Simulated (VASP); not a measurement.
A run of VASP 6.6.1:

File INCAR:

```
PREC = Accurate
ENCUT = 520
EDIFF = 1E-7
ISMEAR = -1
SIGMA = 0.05
LREAL = False
LASPH = True
NELM = 120
ALGO = Normal
ISIF = 2
LWAVE = False
LCHARG = False
ISPIN = 2
MAGMOM = 0 0 3
LORBIT = 11
LMAXMIX = 4
METAGGA = RTPSS
LMIXTAU = True
```

Contents of KPOINTS:

```
regular mesh
0
Gamma
  6 6 3
```

File POSCAR:

```
CrBr2
1.0
    3.7446690000     -1.8310550000      0.0000000000
    3.7446690000      1.8310550000      0.0000000000
   -0.7268470000      0.0000000000      6.4659460000
Br Cr
2 1
Direct
    0.3542260000      0.3542260000      0.7667720000
    0.6457740000      0.6457740000      0.2332280000
    0.0000000000      0.0000000000      0.0000000000
```

File KPOINTS_OPT:

```
path GYFLI,I1ZF1,YX1,XGN,MG
15
line-mode
reciprocal
 0.0000000000  0.0000000000  0.0000000000  G
 0.5000000000  0.5000000000 -1.0000000000  Y

 0.5000000000  0.5000000000 -1.0000000000  Y
 0.2559346213  0.2559346213 -1.3555755693  F

 0.2559346213  0.2559346213 -1.3555755693  F
 0.5000000000  0.5000000000 -0.5000000000  L

 0.5000000000  0.5000000000 -0.5000000000  L
 0.6972530148  0.3027469852 -0.5000000000  I

 0.3027469852 -0.3027469852  0.5000000000  I1
 0.0000000000  0.0000000000  0.5000000000  Z

 0.0000000000  0.0000000000  0.5000000000  Z
 0.7440653787  0.7440653787  0.3555755693  F1

 0.5000000000  0.5000000000 -1.0000000000  Y
 0.6248424556  0.3751575444 -1.0000000000  X1

 0.3751575444 -0.3751575444  0.0000000000  X
 0.0000000000  0.0000000000  0.0000000000  G

 0.0000000000  0.0000000000  0.0000000000  G
 0.5000000000  0.0000000000 -0.5000000000  N

 0.5000000000  0.0000000000  0.0000000000  M
 0.0000000000  0.0000000000  0.0000000000  G
```

Potentials or basis: VASP PAW PBE potentials, release 64 (Br, Cr_pv).

Launch:

```sh
$ cat potpaw_PBE.64/Br/POTCAR potpaw_PBE.64/Cr_pv/POTCAR > POTCAR
$ mpirun -np 1 vasp_std > vasp.out
```

Hardware: 1 thread of Intel(R) Xeon(R) Platinum 8488C (Sapphire Rapids), with other jobs on the host.

Task: Estimate the wall time of this run.

Result: Wall time 17 min on 1 thread of Intel(R) Xeon(R) Platinum 8488C (Sapphire Rapids) (shared host), peak memory 0.36 GiB. Counts: scf iterations 65, k points 34.
